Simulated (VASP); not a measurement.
# HfPt3 (Pm-3m) in VASP: single point with PBEsol

Aim: the single point of HfPt3 with PBEsol.

Program: VASP 6.6.1. These are calculated values, not measurements. Logs are shortened: lines on timing, memory, paths and dates and some standing lists are left out, and cuts for length are marked.

## (1) The cell of the first run

The structure is cubic, space group Pm-3m (No. 221). The conventional cell has a = 4.002 Å, b = 4.002 Å, c = 4.002 Å, α = 90.00°, β = 90.00°, γ = 90.00°. Within 3.7 Å of Hf (site symmetry m-3m) lie 12 Pt at 2.83 Å. Within 3.7 Å of Pt (site symmetry 4/mmm) lie 4 Hf at 2.83 Å and 8 Pt at 2.83 Å.

## (2) Single point, PBEsol

File INCAR:

```
SYSTEM = HfPt3
ALGO     = Normal         ! electronic algorithm
EDIFF    = 1E-6           ! SCF threshold, eV
ENCUT    = 500            ! plane-wave cutoff, eV
GGA      = PS             ! functional
GGA_COMPAT= .False.      
ISIF     = 2              ! what is computed and relaxed
ISMEAR   = 1              ! smearing method
LASPH    = .True.         ! aspherical terms in the spheres
LCHARG   = .False.        ! write CHGCAR
LREAL    = .False.        ! projectors in reciprocal space
LWAVE    = .False.        ! write WAVECAR
NBANDS   = 28             ! bands
NELM     = 120            ! most SCF steps
PREC     = Accurate       ! precision mode
SIGMA    = 0.15           ! smearing width, eV
```

File KPOINTS:

```
k-points
0
Gamma
  7 7 7
  0 0 0
```

File POSCAR:

```
HfPt3
1.0
    4.0024500600      0.0000000000      0.0000000000
    0.0000000000      4.0024500600      0.0000000000
    0.0000000000      0.0000000000      4.0024500600
Hf Pt
1 3
Direct
    0.0000000000      0.0000000000      0.0000000000
    0.5000000000      0.5000000000      0.0000000000
    0.0000000000      0.5000000000      0.5000000000
    0.5000000000      0.0000000000      0.5000000000
```

Potentials or basis: VASP PAW PBE potentials, release 64 (Hf_pv, Pt).

Command:

```sh
cat potpaw_PBE.64/Hf_pv/POTCAR potpaw_PBE.64/Pt/POTCAR > POTCAR
mpirun -np 1 vasp_std > vasp.out
```

OUTCAR:

```text
SYSTEM = HfPt3
   EDIFF = 1E-6
   ENCUT = 500
   GGA = PS
   ISIF = 2
   ISMEAR = 1
   LASPH = .True.
   LREAL = .False.
   NELM = 120
   PREC = Accurate

 ion  position               nearest neighbor table
   1  0.000  0.000  0.000-   2 2.83   3 2.83   4 2.83   3 2.83   4 2.83   2 2.83   3 2.83   3 2.83
                             2 2.83   4 2.83   4 2.83   2 2.83
   2  0.500  0.500  0.000-   1 2.83   3 2.83   4 2.83   3 2.83   4 2.83   1 2.83   4 2.83   4 2.83
                             1 2.83   3 2.83   3 2.83   1 2.83
   3  0.000  0.500  0.500-   1 2.83   2 2.83   4 2.83   1 2.83   2 2.83   1 2.83   4 2.83   1 2.83
                             2 2.83   4 2.83   2 2.83   4 2.83
   4  0.500  0.000  0.500-   1 2.83   2 2.83   3 2.83   1 2.83   2 2.83   2 2.83   3 2.83   2 2.83
                             1 2.83   3 2.83   1 2.83   3 2.83

  LATTYP: Found a simple cubic cell.
 ALAT       =     4.0024500600

  Lattice vectors:

 A1 = (   4.0024500600,   0.0000000000,   0.0000000000)
 A2 = (   0.0000000000,   4.0024500600,   0.0000000000)
 A3 = (   0.0000000000,   0.0000000000,   4.0024500600)

Analysis of symmetry for initial positions (statically):
=====================================================================
 Subroutine PRICEL returns:
 Original cell was already a primitive cell.

 Routine SETGRP: Setting up the symmetry group for a
 simple cubic supercell.

 Subroutine GETGRP returns: Found 48 space group operations
 (whereof 48 operations were pure point group operations)
 out of a pool of 48 trial point group operations.

The static configuration has the point symmetry O_h .

Analysis of symmetry for dynamics (positions and initial velocities):
=====================================================================
 Subroutine PRICEL returns:
 Original cell was already a primitive cell.

 Routine SETGRP: Setting up the symmetry group for a
 simple cubic supercell.

 Subroutine GETGRP returns: Found 48 space group operations
 (whereof 48 operations were pure point group operations)
 out of a pool of 48 trial point group operations.

The dynamic configuration has the point symmetry O_h .

 Subroutine INISYM returns: Found 48 space group operations
 (whereof 48 operations are pure point group operations),
 and found     1 'primitive' translations

----------------------------------------------------------------------------------------

                                     Primitive cell

  volume of cell :      64.1177

  direct lattice vectors                    reciprocal lattice vectors
     4.002450060  0.000000000  0.000000000     0.249846965  0.000000000  0.000000000
     0.000000000  4.002450060  0.000000000     0.000000000  0.249846965  0.000000000
     0.000000000  0.000000000  4.002450060     0.000000000  0.000000000  0.249846965

  length of vectors
     4.002450060  4.002450060  4.002450060     0.249846965  0.249846965  0.249846965

  position of ions in fractional coordinates (direct lattice)
     0.000000000  0.000000000  0.000000000
     0.500000000  0.500000000  0.000000000
     0.000000000  0.500000000  0.500000000
     0.500000000  0.000000000  0.500000000

  ion indices of the primitive-cell ions
   primitive index   ion index
                 1           1
                 2           2
                 3           3
                 4           4

----------------------------------------------------------------------------------------

 KPOINTS: k-points

Automatic generation of k-mesh.
 Grid dimensions read from file:
 generate k-points for:    7    7    7

 Generating k-lattice:

  Cartesian coordinates                     Fractional coordinates (reciprocal lattice)
     0.035692424  0.000000000  0.000000000     0.142857143  0.000000000  0.000000000
     0.000000000  0.035692424  0.000000000     0.000000000  0.142857143  0.000000000
     0.000000000  0.000000000  0.035692424     0.000000000  0.000000000  0.142857143

  Length of vectors
     0.035692424  0.035692424  0.035692424

  Shift w.r.t. Gamma in fractional coordinates (k-lattice)
     0.000000000  0.000000000  0.000000000

 Subroutine IBZKPT returns following result:
 ===========================================

 Found     20 irreducible k-points:

 Following reciprocal coordinates:
            Coordinates               Weight
  0.000000  0.000000  0.000000      1.000000
  0.142857  0.000000  0.000000      6.000000
  0.285714  0.000000  0.000000      6.000000
  0.428571  0.000000  0.000000      6.000000
  0.142857  0.142857  0.000000     12.000000
  0.285714  0.142857  0.000000     24.000000
[... 12 lines left out ...]
  0.428571  0.428571  0.285714     24.000000
  0.428571  0.428571  0.428571      8.000000
   k-points           NKPTS =     20   k-points in BZ     NKDIM =     20   number of bands    NBANDS=     28
   number of dos      NEDOS =    301   number of ions     NIONS =      4
   total plane-waves  NPLWV =  27000
   dimension x,y,z NGX =    30 NGY =   30 NGZ =   30
   dimension x,y,z NGXF=    60 NGYF=   60 NGZF=   60
   ions per type =               1   3
   NGX,Y,Z   is equivalent  to a cutoff of  12.46, 12.46, 12.46 a.u.
   NGXF,Y,Z  is equivalent  to a cutoff of  24.92, 24.92, 24.92 a.u.
 SYSTEM =  HfPt3
   PREC   = accura    normal or accurate (medium, high low for compatibility)
   ISTART =      0    job   : 0-new  1-cont  2-samecut
   ICHARG =      2    charge: 1-file 2-atom 10-const
   ISPIN  =      1    spin polarized calculation?
   LNONCOLLINEAR =      F non collinear calculations
   LSORBIT =      F    spin-orbit coupling
   LASPH  =      T    aspherical Exc in radial PAW
   ENCUT  =  500.0 eV  36.75 Ry    6.06 a.u.   7.30  7.30  7.30*2*pi/ulx,y,z
   NELM   =    120;   NELMIN=  2; NELMDL= -5     # of ELM steps
   EDIFF  = 0.1E-05   stopping-criterion for ELM
   LREAL  =      F    real-space projection
   EDIFFG = 0.1E-04   stopping-criterion for IOM
   NSW    =      0    number of steps for IOM
   IBRION =     -1    ionic relax: 0-MD 1-quasi-New 2-CG
   NFREE  =      0    steps in history (QN), initial steepest desc. (CG)
   ISIF   =      2    stress and relaxation
   ISYM   =      2    0-nonsym 1-usesym 2-fastsym
   POTIM  = 0.5000    time-step for ionic-motion
   TEBEG  =    0.0;   TEEND  =   0.0 temperature during run
   PSTRESS=    0.0 pullay stress
   NELECT =      40.0000    total number of electrons
   NUPDOWN=      -1.0000    fix difference up-down
   EMIN   =  10.00;   EMAX   =-10.00  energy-range for DOS
   EFERMI =   0.00;   METHOD = LEGACY
   ISMEAR =     1;   SIGMA  =   0.15  broadening in eV -4-tet -1-fermi 0-gaus
   EFERMI_NEDOS =   21; number of points for ismear=-14 and -15
   IALGO  =     38    algorithm
   IMIX   =      4    mixing-type and parameters
     AMIX     =   0.40;   BMIX     =  1.00
     AMIX_MAG =   1.60;   BMIX_MAG =  1.00
  volume/ion in A,a.u.               =      16.03       108.17
  Fermi-wavevector in a.u.,A,eV,Ry     =   1.398843  2.643430 26.623351  1.956761
  Thomas-Fermi vector in A             =   2.521961
   LORBIT       =      0    0 simple, 1 ext, 2 COOP (PROOUT), +10 PAW based schemes
   GGA     = PS    functional components
   LHFCALC =     F    Hartree Fock is set to
   AEXX    =    0.0000 exact exchange contribution
   IVDW    =     0    specifies the selected vdW correction
   LEPSILON=     F    determine dielectric tensor
   LRPA    =     F    only Hartree local field effects (RPA)
 non-spin polarized calculation
 Methfessel and Paxton  Order N= 1 SIGMA  =   0.15
  energy-cutoff  :      500.00
  volume of cell :       64.12
 maximum number of plane-waves:      1647
 NGX is ok and might be reduce to    30
   NGX = 15   NGY = 15   NGZ = 15

 number of electron      40.0000005 magnetization

 Free energy of the ion-electron system (eV)
  ---------------------------------------------------
  ext. energy  EPLUGINS =         0.00000000
  ---------------------------------------------------
  free energy    TOTEN  =       -35.83041066 eV

  energy without entropy =      -35.82917629  energy(sigma->0) =      -35.82999920

 E-fermi :  10.3369     XC(G=0): -13.2099

 val. band max:       10.2900862553   @ k =   0.1429   0.0000   0.0000
 cond. band min:      10.4065702319   @ k =   0.4286   0.4286   0.4286
 fundamental gap:      0.1164839765
 Fermi energy:        10.3368564609

 k-point     1 :       0.0000    0.0000    0.0000
  band No.  band energies     occupation
      1     -21.3120      2.00000
      2     -21.3120      2.00000
      3     -21.3120      2.00000
      4      -0.0686      2.00000
      5       3.0196      2.00000
      6       3.0196      2.00000
[... 20 lines left out ...]
     27      14.8117      0.00000
     28      19.4655      0.00000

 k-point     2 :       0.1429    0.0000    0.0000
  band No.  band energies     occupation
      1     -21.3239      2.00000
      2     -21.3136      2.00000
      3     -21.3136      2.00000
      4       0.2102      2.00000
      5       3.1420      2.00000
      6       3.2356      2.00000
[... 20 lines left out ...]
     27      15.0565      0.00000
     28      17.6179      0.00000

 k-point     3 :       0.2857    0.0000    0.0000
  band No.  band energies     occupation
      1     -21.3505      2.00000
      2     -21.3172      2.00000
      3     -21.3172      2.00000
      4       1.0025      2.00000
      5       3.3411      2.00000
      6       3.7683      2.00000
[... 20 lines left out ...]
     27      16.2579      0.00000
     28      16.3353      0.00000

 k-point     4 :       0.4286    0.0000    0.0000
  band No.  band energies     occupation
      1     -21.3717      2.00000
      2     -21.3201      2.00000
      3     -21.3201      2.00000
      4       2.1288      2.00000
      5       3.1474      2.00000
      6       4.2307      2.00000
[... 454 lines left out ...]
     27      15.5491      0.00000
     28      16.9256      0.00000

 k-point    19 :       0.4286    0.4286    0.2857
  band No.  band energies     occupation
      1     -21.3503      2.00000
      2     -21.3471      2.00000
      3     -21.3365      2.00000
      4       2.9585      2.00000
      5       3.2743      2.00000
      6       3.3742      2.00000
[... 20 lines left out ...]
     27      14.8235      0.00000
     28      17.4926      0.00000

 k-point    20 :       0.4286    0.4286    0.4286
  band No.  band energies     occupation
      1     -21.3452      2.00000
      2     -21.3419      2.00000
      3     -21.3419      2.00000
      4       2.8104      2.00000
      5       2.9619      2.00000
      6       2.9619      2.00000
[... 20 lines left out ...]
     27      14.1322      0.00000
     28      17.8631      0.00000

------------------------ aborting loop because EDIFF is reached ----------------------------------------

  FORCE on cell =-STRESS in cart. coord.  units (eV):
  Direction    XX          YY          ZZ          XY          YZ          ZX
  --------------------------------------------------------------------------------------
  -------------------------------------------------------------------------------------
  Total       -1.7119832     -1.7119832     -1.7119832      0.0000000     -0.0000000      0.0000000
  in kB      -42.7791661    -42.7791661    -42.7791661      0.0000000     -0.0000000      0.0000000
  external PRESSURE =     -42.7791661 kB  Pullay stress =       0.0000000 kB

 VOLUME and BASIS-vectors are now :
 -----------------------------------------------------------------------------
  energy-cutoff  :      500.00
  volume of cell :       64.12
      direct lattice vectors                 reciprocal lattice vectors
     4.002450060  0.000000000  0.000000000     0.249846965  0.000000000  0.000000000
     0.000000000  4.002450060  0.000000000     0.000000000  0.249846965  0.000000000
     0.000000000  0.000000000  4.002450060     0.000000000  0.000000000  0.249846965

 POSITION                                       TOTAL-FORCE (eV/Angst)
 -----------------------------------------------------------------------------------
      0.00000      0.00000      0.00000         0.000000      0.000000      0.000000
      2.00123      2.00123      0.00000         0.000000      0.000000      0.000000
      0.00000      2.00123      2.00123         0.000000      0.000000      0.000000
      2.00123      0.00000      2.00123         0.000000      0.000000      0.000000
 -----------------------------------------------------------------------------------
    total drift:                                0.000000      0.000000     -0.000000

  FREE ENERGIE OF THE ION-ELECTRON SYSTEM (eV)
  ---------------------------------------------------
  free  energy   TOTEN  =       -35.8304106579 eV

  energy  without entropy=      -35.8291762934  energy(sigma->0) =      -35.82999920
```

Wall time 39 s (1 thread of AMD EPYC 7R43 (Zen 3), shared host); peak memory 0.14 GiB.

What came out:

```
Free energy            : -35.8304 eV
Pressure               : -4.3 GPa
Band gap on the k mesh : zero (bands 20 and 21 overlap by 1.31 eV)
```

Levels at points of the mesh, in eV from the Fermi level:
| k point | band 17 | band 18 | band 19 | band 20 | band 21 | band 22 | band 23 | band 24 |
| --- | --- | --- | --- | --- | --- | --- | --- | --- |
| (0.00, 0.00, 0.00) | -0.45 | -0.45 | -0.45 | 1.38 | 1.38 | 1.38 | 2.51 | 2.51 |

Caveat: the cell stands under tension; the PAW data sets were made with another functional, which shifts forces and pressure a little; spin-orbit coupling is left out, which moves the levels of the heavy elements.

The gap in the log of VASP goes by the Fermi energy; the results here count the filled bands.